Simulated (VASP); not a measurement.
# Rb4Te2O5 (a cell with a defect) in VASP: a series of runs, part 2 of 2

VASP 6.6.1.

## 3. Single point, PBE

Input file INCAR:

```
PREC = Accurate
ENCUT = 520
EDIFF = 1E-6
ISMEAR = 1
SIGMA = 0.15
LREAL = False
LASPH = True
NELM = 100
ALGO = Fast
ISIF = 2
LWAVE = False
LCHARG = True
GGA = PE
LELF = True
LVHAR = True
NBANDS = 50
```

Input file KPOINTS:

```
regular mesh
0
Gamma
  3 3 2
```

Input file POSCAR:

```
Rb4Te2O5
1.0
    0.0000000000      6.5824640000      0.0000000000
    5.7088660000     -3.2912320000      0.0000000000
    0.0000000000      0.0000000000     -7.6084350000
Te Rb O
2 4 5
Direct
    0.3329782601      0.6778985529      0.6335685328
    0.6624885658      0.3412922987      0.3131912148
    0.6574901826      0.3258328362      0.8293210102
    0.3217867729      0.6756937367      0.1070180661
    0.0005990961      0.0248902321      0.4744599908
    0.0033856327      0.0175213431     -0.0300017021
    0.8838435233      0.2718016152      0.1985798656
    0.2458857139      0.3830774798      0.7312987493
    0.1193309048      0.7476456795      0.7441391035
    0.3747200600      0.1327482551      0.1901323991
    0.6088294269      0.8657535490      0.7615116644
```

Potentials or basis: VASP PAW PBE potentials, release 64 (Te, Rb_sv, O).

Command:

```
> cat potpaw_PBE.64/Te/POTCAR potpaw_PBE.64/Rb_sv/POTCAR potpaw_PBE.64/O/POTCAR > POTCAR
> mpirun -np 1 vasp_std > vasp.out
```

OUTCAR:

```text
PREC = Accurate
   ENCUT = 520
   EDIFF = 1E-6
   ISMEAR = 1
   LREAL = False
   LASPH = True
   NELM = 100
   ISIF = 2
   GGA = PE

 ion  position               nearest neighbor table
   1  0.333  0.678  0.634-  11 1.88   9 1.88   8 1.88   4 3.60   5 3.92   3 3.99   5 4.00   4 4.01
                             5 4.06   3 4.13   3 4.14   6 4.56   6 4.60   6 4.60
   2  0.662  0.341  0.313-  10 1.94   7 1.94   3 3.68   3 3.93   5 3.93   5 3.97   4 4.07   5 4.09
                             4 4.11   4 4.16   6 4.58   6 4.60   6 4.66
   3  0.657  0.326  0.829-  11 2.93   9 2.99   8 3.01  10 3.20   7 3.28   2 3.68   9 3.74  11 3.76
[... 752 lines left out ...]
 -----------------------------------------------------------------------------
  energy-cutoff  :      520.00
  volume of cell :      285.91
      direct lattice vectors                 reciprocal lattice vectors
     0.000000000  6.582464000  0.000000000     0.087583068  0.151918795  0.000000000
     5.708866000 -3.291232000  0.000000000     0.175166136  0.000000000  0.000000000
     0.000000000  0.000000000 -7.608435000     0.000000000  0.000000000 -0.131433074

 POSITION                                       TOTAL-FORCE (eV/Angst)
 -----------------------------------------------------------------------------------
      3.87003     -0.03930     -4.82046         0.007230      0.003111      0.126764
      1.94839      3.23753     -2.38290         0.038604     -0.011471     -0.047465
      1.86014      3.25551     -6.30984         0.000447     -0.001711     -0.001566
      3.85744     -0.10572     -0.81424         0.000361      0.004115      0.004214
      0.14209     -0.07798     -3.60990        -0.002904      0.000592      0.000363
      0.10003     -0.03538     -7.38017        -0.004854     -0.001018     -0.001449
      1.55168      4.92331     -1.51088        -0.010762      0.022012      0.016440
      2.18694      0.35774     -5.56404        -0.051983      0.013028     -0.034117
      4.26821     -1.67518     -5.66173         0.010867     -0.055460     -0.037720
      0.75784      2.02968     -1.44661        -0.021318     -0.014934      0.015671
      4.94247      1.15820     -5.79391         0.034311      0.041735     -0.041135
 -----------------------------------------------------------------------------------
    total drift:                                0.001832      0.000018      0.000742

  FREE ENERGIE OF THE ION-ELECTRON SYSTEM (eV)
  ---------------------------------------------------
  free  energy   TOTEN  =       -49.7804837041 eV

  energy  without entropy=      -49.7896851506  energy(sigma->0) =      -49.78355085
```

OSZICAR:

```text
N       E                     dE             d eps       ncg     rms          rms(c)
DAV:   1     0.542289285489E+03    0.54229E+03   -0.35864E+04  1000   0.138E+03
DAV:   2    -0.935027151419E+01   -0.55164E+03   -0.53490E+03  1294   0.288E+02
DAV:   3    -0.617638931243E+02   -0.52414E+02   -0.52008E+02  1304   0.918E+01
[... 14 lines left out ...]
RMM:  18    -0.497804750135E+02   -0.95722E-05   -0.93190E-05  1780   0.235E-02    0.226E-03
RMM:  19    -0.497804797170E+02   -0.47035E-05   -0.45322E-05  1696   0.165E-02    0.178E-03
RMM:  20    -0.497804820238E+02   -0.23068E-05   -0.22570E-05  1523   0.113E-02    0.195E-03
RMM:  21    -0.497804831207E+02   -0.10969E-05   -0.12212E-05  1375   0.858E-03    0.510E-03
RMM:  22    -0.497804837041E+02   -0.58344E-06   -0.61808E-06  1172   0.660E-03
   1 F= -.49780484E+02 E0= -.49783551E+02  d E =0.920145E-02
```

stdout:

```text
POSCAR found type information on POSCAR TeRbO
 POSCAR found :  3 types and      11 ions
 scaLAPACK will be used
 LDA part: xc-table for (Slater+PW92), standard interpolation
 POSCAR, INCAR and KPOINTS ok, starting setup
 FFT: planning ... GRIDC
 FFT: planning ... GRID_SOFT
 FFT: planning ... GRID
 WAVECAR not read
 entering main loop
WARNING in EDDRMM: call to ZHEGV failed, returncode =   6  3     45
WARNING in EDDRMM: call to ZHEGV failed, returncode =   6  3     39
WARNING in EDDRMM: call to ZHEGV failed, returncode =   6  3     41
```

It took 3.4 min on 1 thread of Intel Xeon Platinum 8488C (Sapphire Rapids), shared host; peak memory 0.45 GiB.

Results:

| Quantity | Value |
| --- | --- |
| Free energy | -49.7805 eV |
| Pressure | 0.3 GPa |
| Largest force | 0.127 eV/Å |
| Band gap on the k mesh | 1.73 eV, indirect (least direct gap 1.74 eV) |

Forces on the atoms (eV/Å):
```
Te   0.007  0.003  0.127
Te   0.039 -0.011 -0.047
Rb   0.000 -0.002 -0.002
Rb   0.000  0.004  0.004
Rb  -0.003  0.001  0.000
Rb  -0.005 -0.001 -0.001
O   -0.011  0.022  0.016
O   -0.052  0.013 -0.034
O    0.011 -0.055 -0.038
O   -0.021 -0.015  0.016
O    0.034  0.042 -0.041
```

Levels at points of the mesh, in eV from the valence-band top:
| k point | band 35 | band 36 | band 37 | band 38 | band 39 | band 40 | band 41 | band 42 | band 43 | band 44 |
| --- | --- | --- | --- | --- | --- | --- | --- | --- | --- | --- |
| (0.00, 0.00, 0.00) | -2.21 | -2.14 | -2.09 | -1.95 | -0.06 | 1.87 | 2.09 | 2.89 | 3.14 | 3.39 |
| (0.00, 0.00, 0.50) | -2.20 | -2.14 | -2.00 | -1.94 | -0.07 | 1.87 | 2.00 | 2.74 | 3.06 | 3.36 |

Caveat: spin-orbit coupling is left out, which moves the levels of the heavy elements.
